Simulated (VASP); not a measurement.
# LiPb (R-3m) in VASP: a series of runs

Runs on LiPb. Level: r2SCAN. Tasks: single point.

All numbers are computed with VASP 6.6.1; they aren't measurements. Logs are shortened: lines on timing, memory, paths and dates and some standing lists are left out, and cuts for length are marked.

## 1. The cell of the first run

The typed cell holds 2 atoms: a = 3.577 Å, b = 3.577 Å, c = 3.577 Å, α = 90.07°, β = 90.07°, γ = 90.07°.

## 2. Single point, r2SCAN (strain +0.015 along x and y, +0.000 along z)

File POSCAR:

```
LiPb
1.0
    2.5309027882      1.4612174060      2.0626700000
   -2.5309027882      1.4612174060      2.0626700000
    0.0000000000     -2.9224348121      2.0626700000
Li Pb
1 1
Direct
    0.5000000000      0.5000000000      0.5000000000
    0.0000000000      0.0000000000      0.0000000000
```

File INCAR.step1:

```
SYSTEM = LiPb
  PREC = Accurate
  ENCUT = 520
  ISMEAR = 0
  SIGMA = 0.15
  LREAL = .False.
  LASPH = .True.
  NELM = 100
  NBANDS = 16
  GGA = PE
  ALGO = Normal
  EDIFF = 1E-4
  LWAVE = .True.
  LCHARG = .False.
```

File INCAR.step2:

```
SYSTEM = LiPb
  PREC = Accurate
  ENCUT = 520
  EDIFF = 1E-7
  ISMEAR = 0
  SIGMA = 0.15
  LREAL = .False.
  LASPH = .True.
  NELM = 100
  ALGO = Normal
  ISIF = 2
  LWAVE = .False.
  LCHARG = .False.
  METAGGA = R2SCAN
  LMIXTAU = .True.
  NBANDS = 16
  ISTART = 1
```

File KPOINTS:

```
regular mesh
0
Gamma
  12 12 12
  0 0 0
```

Potentials or basis: VASP PAW PBE potentials, release 64 (Li_sv, Pb_d).

Started as:

```console
$ cat potpaw_PBE.64/Li_sv/POTCAR potpaw_PBE.64/Pb_d/POTCAR > POTCAR
$ cp INCAR.step1 INCAR
$ mpirun -np 1 vasp_std > vasp.out
$ cp INCAR.step2 INCAR
$ mpirun -np 1 vasp_std > vasp.out
```

OUTCAR:

```text
SYSTEM = LiPb
   PREC = Accurate
   ENCUT = 520
   EDIFF = 1E-7
   ISMEAR = 0
   LREAL = .False.
   LASPH = .True.
   NELM = 100
   ISIF = 2
   METAGGA = R2SCAN
   ISTART = 1

 ion  position               nearest neighbor table
   1  0.500  0.500  0.500-   2 3.09   2 3.09   2 3.10   2 3.10   2 3.10   2 3.10   2 3.10   2 3.10

   2  0.000  0.000  0.000-   1 3.09   1 3.09   1 3.10   1 3.10   1 3.10   1 3.10   1 3.10   1 3.10

  LATTYP: Found a trigonal (rhomboedric) cell.
 ALAT       =     3.5770424599
 COS(alpha) =    -0.0012274170

  Lattice vectors:

 A1 = (   2.5309027882,   1.4612174060,   2.0626700000)
 A2 = (  -2.5309027882,   1.4612174060,   2.0626700000)
 A3 = (   0.0000000000,  -2.9224348121,   2.0626700000)

Analysis of symmetry for initial positions (statically):
=====================================================================
 Subroutine PRICEL returns:
 Original cell was already a primitive cell.

 Routine SETGRP: Setting up the symmetry group for a
 trigonal (rhombohedral) supercell.

 Subroutine GETGRP returns: Found 12 space group operations
 (whereof 12 operations were pure point group operations)
 out of a pool of 12 trial point group operations.

The static configuration has the point symmetry D_3d.

Analysis of symmetry for dynamics (positions and initial velocities):
=====================================================================
 Subroutine PRICEL returns:
 Original cell was already a primitive cell.

 Routine SETGRP: Setting up the symmetry group for a
 trigonal (rhombohedral) supercell.

 Subroutine GETGRP returns: Found 12 space group operations
 (whereof 12 operations were pure point group operations)
 out of a pool of 12 trial point group operations.

The dynamic configuration has the point symmetry D_3d.

 Subroutine INISYM returns: Found 12 space group operations
 (whereof 12 operations are pure point group operations),
 and found     1 'primitive' translations

----------------------------------------------------------------------------------------

                                     Primitive cell

  volume of cell :      45.7690

  direct lattice vectors                    reciprocal lattice vectors
     2.530902788  1.461217406  2.062670000     0.197557963  0.114060143  0.161602842
    -2.530902788  1.461217406  2.062670000    -0.197557963  0.114060143  0.161602842
     0.000000000 -2.922434812  2.062670000     0.000000000 -0.228120287  0.161602842

  length of vectors
     3.577042460  3.577042460  3.577042460     0.279560984  0.279560984  0.279560984

  position of ions in fractional coordinates (direct lattice)
     0.500000000  0.500000000  0.500000000
     0.000000000  0.000000000  0.000000000

  ion indices of the primitive-cell ions
   primitive index   ion index
                 1           1
                 2           2

----------------------------------------------------------------------------------------

 KPOINTS: regular mesh

Automatic generation of k-mesh.
 Grid dimensions read from file:
 generate k-points for:   12   12   12

 Generating k-lattice:

  Cartesian coordinates                     Fractional coordinates (reciprocal lattice)
     0.016463164  0.009505012  0.013466903     0.083333333  0.000000000  0.000000000
    -0.016463164  0.009505012  0.013466903     0.000000000  0.083333333  0.000000000
     0.000000000 -0.019010024  0.013466903     0.000000000  0.000000000  0.083333333

  Length of vectors
     0.023296749  0.023296749  0.023296749

  Shift w.r.t. Gamma in fractional coordinates (k-lattice)
     0.000000000  0.000000000  0.000000000

 Subroutine IBZKPT returns following result:
 ===========================================

 Found    189 irreducible k-points:

 Following reciprocal coordinates:
            Coordinates               Weight
  0.000000  0.000000  0.000000      1.000000
  0.083333 -0.000000 -0.000000      6.000000
  0.166667 -0.000000  0.000000      6.000000
  0.250000 -0.000000  0.000000      6.000000
  0.333333 -0.000000 -0.000000      6.000000
  0.416667 -0.000000 -0.000000      6.000000
[... 16 lines left out ...]
  0.500000  0.166667  0.000000     12.000000
 -0.416667  0.166667  0.000000     12.000000
 [... further k-points ...]
   k-points           NKPTS =    189   k-points in BZ     NKDIM =    189   number of bands    NBANDS=     16
   number of dos      NEDOS =    301   number of ions     NIONS =      2
   total plane-waves  NPLWV =  21952
   dimension x,y,z NGX =    28 NGY =   28 NGZ =   28
   dimension x,y,z NGXF=    56 NGYF=   56 NGZF=   56
   ions per type =               1   1
   NGX,Y,Z   is equivalent  to a cutoff of  13.01, 13.01, 13.01 a.u.
   NGXF,Y,Z  is equivalent  to a cutoff of  26.03, 26.03, 26.03 a.u.
 SYSTEM =  LiPb
   PREC   = accura    normal or accurate (medium, high low for compatibility)
   ISTART =      1    job   : 0-new  1-cont  2-samecut
   ICHARG =      0    charge: 1-file 2-atom 10-const
   ISPIN  =      1    spin polarized calculation?
   LNONCOLLINEAR =      F non collinear calculations
   LSORBIT =      F    spin-orbit coupling
   LASPH  =      T    aspherical Exc in radial PAW
   ENCUT  =  520.0 eV  38.22 Ry    6.18 a.u.   6.65  6.65  6.65*2*pi/ulx,y,z
   NELM   =    100;   NELMIN=  2; NELMDL=  0     # of ELM steps
   EDIFF  = 0.1E-06   stopping-criterion for ELM
   LREAL  =      F    real-space projection
   EDIFFG = 0.1E-05   stopping-criterion for IOM
   NSW    =      0    number of steps for IOM
   IBRION =     -1    ionic relax: 0-MD 1-quasi-New 2-CG
   NFREE  =      0    steps in history (QN), initial steepest desc. (CG)
   ISIF   =      2    stress and relaxation
   ISYM   =      2    0-nonsym 1-usesym 2-fastsym
   POTIM  = 0.5000    time-step for ionic-motion
   TEBEG  =    0.0;   TEEND  =   0.0 temperature during run
   PSTRESS=    0.0 pullay stress
   NELECT =      17.0000    total number of electrons
   NUPDOWN=      -1.0000    fix difference up-down
   EMIN   =  10.00;   EMAX   =-10.00  energy-range for DOS
   EFERMI =   0.00;   METHOD = LEGACY
   ISMEAR =     0;   SIGMA  =   0.15  broadening in eV -4-tet -1-fermi 0-gaus
   EFERMI_NEDOS =   21; number of points for ismear=-14 and -15
   IALGO  =     38    algorithm
   IMIX   =      4    mixing-type and parameters
     AMIX     =   0.40;   BMIX     =  1.00
     AMIX_MAG =   1.60;   BMIX_MAG =  1.00
  volume/ion in A,a.u.               =      22.88       154.43
  Fermi-wavevector in a.u.,A,eV,Ry     =   1.176795  2.223820 18.841971  1.384846
  Thomas-Fermi vector in A             =   2.313152
   LORBIT       =      0    0 simple, 1 ext, 2 COOP (PROOUT), +10 PAW based schemes
   METAGGA = R2SCAN    functional components
   LHFCALC =     F    Hartree Fock is set to
   AEXX    =    0.0000 exact exchange contribution
   IVDW    =     0    specifies the selected vdW correction
   LEPSILON=     F    determine dielectric tensor
   LRPA    =     F    only Hartree local field effects (RPA)
 non-spin polarized calculation
 Gauss-broadening in eV      SIGMA  =   0.15
  energy-cutoff  :      520.00
  volume of cell :       45.77
 maximum number of plane-waves:      1253
   NGX = 13   NGY = 13   NGZ = 13

 number of electron      17.0000008 magnetization

 Free energy of the ion-electron system (eV)
  ---------------------------------------------------
  ext. energy  EPLUGINS =         0.00000000
  ---------------------------------------------------
  free energy    TOTEN  =       -59.31825961 eV

  energy without entropy =      -59.30978193  energy(sigma->0) =      -59.31402077

 E-fermi :   5.2558     XC(G=0): -10.0367

 val. band max:        5.2460561239   @ k =   0.5000   0.2500   0.0000
 cond. band min:       5.2606073140   @ k =   0.1667  -0.0000   0.0000
 fundamental gap:      0.0145511902
 Fermi energy:         5.2557735590

 k-point     1 :       0.0000    0.0000    0.0000
  band No.  band energies     occupation
      1     -43.3184      2.00000
      2     -12.2300      2.00000
      3     -12.2300      2.00000
      4     -11.9891      2.00000
      5     -11.9889      2.00000
      6     -11.9889      2.00000
[... 8 lines left out ...]
     15      18.8236      0.00000
     16      18.8611      0.00000

 k-point     2 :       0.0833   -0.0000   -0.0000
  band No.  band energies     occupation
      1     -43.3183      2.00000
      2     -12.2290      2.00000
      3     -12.2153      2.00000
      4     -11.9943      2.00000
      5     -11.9941      2.00000
      6     -11.9885      2.00000
[... 8 lines left out ...]
     15      18.3829      0.00000
     16      18.5262      0.00000

 k-point     3 :       0.1667   -0.0000    0.0000
  band No.  band energies     occupation
      1     -43.3182      2.00000
      2     -12.2263      2.00000
      3     -12.1755      2.00000
      4     -12.0086      2.00000
      5     -12.0084      2.00000
      6     -11.9872      2.00000
[... 8 lines left out ...]
     15      17.2194      0.00000
     16      17.8500      0.00000

 k-point     4 :       0.2500   -0.0000    0.0000
  band No.  band energies     occupation
      1     -43.3179      2.00000
      2     -12.2226      2.00000
      3     -12.1215      2.00000
      4     -12.0279      2.00000
      5     -12.0277      2.00000
      6     -11.9855      2.00000
[... 8 lines left out ...]
     15      16.3859      0.00000
     16      17.6330      0.00000
[... 324 lines left out ...]
 k-point    22 :       0.4167    0.1667    0.0000
  band No.  band energies     occupation
      1     -43.3171      2.00000
      2     -12.1792      2.00000
      3     -12.0861      2.00000
      4     -12.0586      2.00000
      5     -12.0030      2.00000
      6     -12.0012      2.00000
[... 8 lines left out ...]
     15      16.5646      0.00000
     16      17.9971      0.00000

 k-point    23 :       0.5000    0.1667    0.0000
  band No.  band energies     occupation
      1     -43.3170      2.00000
      2     -12.1781      2.00000
      3     -12.0917      2.00000
      4     -12.0636      2.00000
      5     -12.0007      2.00000
      6     -11.9886      2.00000
[... 8 lines left out ...]
     15      17.1037      0.00000
     16      17.3009      0.00000

 k-point    24 :      -0.4167    0.1667    0.0000
  band No.  band energies     occupation
      1     -43.3171      2.00000
      2     -12.1792      2.00000
      3     -12.0862      2.00000
      4     -12.0585      2.00000
      5     -12.0030      2.00000
      6     -12.0012      2.00000
[... 8 lines left out ...]
     15      16.5422      0.00000
     16      18.0313      0.00000

 [... further k-points ...]
[... 5 lines left out ...]
  --------------------------------------------------------------------------------------
  -------------------------------------------------------------------------------------
  Total       -0.3279710     -0.3279710     -0.3069789      0.0000000      0.0000000      0.0000000
  in kB      -11.4808677    -11.4808677    -10.7460229      0.0000000      0.0000000      0.0000000
  external PRESSURE =     -11.2359194 kB  Pullay stress =       0.0000000 kB

 VOLUME and BASIS-vectors are now :
 -----------------------------------------------------------------------------
  energy-cutoff  :      520.00
  volume of cell :       45.77
      direct lattice vectors                 reciprocal lattice vectors
     2.530902788  1.461217406  2.062670000     0.197557963  0.114060143  0.161602842
    -2.530902788  1.461217406  2.062670000    -0.197557963  0.114060143  0.161602842
     0.000000000 -2.922434812  2.062670000     0.000000000 -0.228120287  0.161602842

 POSITION                                       TOTAL-FORCE (eV/Angst)
 -----------------------------------------------------------------------------------
      0.00000     -0.00000      3.09400         0.000000      0.000000     -0.000000
      0.00000      0.00000      0.00000         0.000000     -0.000000      0.000000
 -----------------------------------------------------------------------------------
    total drift:                               -0.000000     -0.000000      0.000000

  FREE ENERGIE OF THE ION-ELECTRON SYSTEM (eV)
  ---------------------------------------------------
  free  energy   TOTEN  =       -59.3182596139 eV

  energy  without entropy=      -59.3097819253  energy(sigma->0) =      -59.31402077
```

It took 6 min on 1 thread of Intel Xeon Platinum 8259CL at 2.50GHz (Skylake/Cascade Lake), shared host; peak memory 0.26 GiB.

What came out:

```
Free energy            : -59.3183 eV
Band gap on the k mesh : zero (an odd number of electrons rules out a gap without spin polarisation)
```

Caveat: the cell differs from its parent crystal (strain +0.015 along x and y, +0.000 along z); the cutoff is under 1.25 times the usual one of these potentials, so pressure, stress and relaxed cells hold a basis-set (Pulay) error; the PAW data sets were made with another functional, which shifts forces and pressure a little; spin-orbit coupling is left out, which moves the levels of the heavy elements.

## 3. Single point, r2SCAN (strain +0.000 along x and y, -0.030 along z)

File POSCAR:

```
LiPb
1.0
    2.4935002839      1.4396230601      2.0007899000
   -2.4935002839      1.4396230601      2.0007899000
    0.0000000000     -2.8792461203      2.0007899000
Li Pb
1 1
Direct
    0.5000000000      0.5000000000      0.5000000000
    0.0000000000      0.0000000000      0.0000000000
```

File INCAR.step1:

```
SYSTEM = LiPb
  PREC = Accurate
  ENCUT = 520
  ISMEAR = 0
  SIGMA = 0.15
  LREAL = .FALSE.
  LASPH = .TRUE.
  NELM = 60
  NBANDS = 16
  GGA = PE
  ALGO = Normal
  EDIFF = 1E-4
  LWAVE = .TRUE.
  LCHARG = .FALSE.
```

File INCAR.step2:

```
SYSTEM = LiPb
  PREC = Accurate
  ENCUT = 520
  EDIFF = 1E-7
  ISMEAR = 0
  SIGMA = 0.15
  LREAL = .FALSE.
  LASPH = .TRUE.
  NELM = 60
  ALGO = Normal
  ISIF = 2
  LWAVE = .FALSE.
  LCHARG = .FALSE.
  METAGGA = R2SCAN
  LMIXTAU = .TRUE.
  NBANDS = 16
  ISTART = 1
```

File KPOINTS:

```
regular mesh
0
G
  12 12 12
  0 0 0
```

Potentials or basis: VASP PAW PBE potentials, release 64 (Li_sv, Pb_d).

Started as:

```console
$ cat potpaw_PBE.64/Li_sv/POTCAR potpaw_PBE.64/Pb_d/POTCAR > POTCAR
$ cp INCAR.step1 INCAR
$ mpirun -np 1 vasp_std > vasp.out
$ cp INCAR.step2 INCAR
$ mpirun -np 1 vasp_std > vasp.out
```

Wall time 15 min (1 thread of AMD EPYC 7R43 (Zen 3), shared host); peak memory 0.22 GiB.

Results (log left out):

* Free energy: -59.3160 eV
* Band gap on the k mesh: zero (an odd number of electrons rules out a gap without spin polarisation)

Levels at points of the mesh, in eV from the Fermi level:
```csv
k point,band 6,band 7,band 8,band 9,band 10,band 11,band 12,band 13
"(0.00, 0.00, 0.00)",-17.29,-11.28,2.32,2.47,2.47,6.55,6.81,6.81
"(0.50, 0.00, 0.00)",-17.28,-9.57,-4.38,4.83,4.91,6.78,8.07,8.12
"(0.50, 0.50, 0.00)",-17.14,-7.64,-3.17,-3.08,2.66,6.94,9.34,9.75
"(0.50, 0.50, 0.50)",-17.14,-5.83,-0.88,-0.88,-0.74,2.73,2.73,2.89
```

Caveat: the cell differs from its parent crystal (strain +0.000 along x and y, -0.030 along z); the cutoff is under 1.25 times the usual one of these potentials, so pressure, stress and relaxed cells hold a basis-set (Pulay) error; the PAW data sets were made with another functional, which shifts forces and pressure a little; spin-orbit coupling is left out, which moves the levels of the heavy elements.

The gap in the log of VASP goes by the Fermi energy; the results here count the filled bands.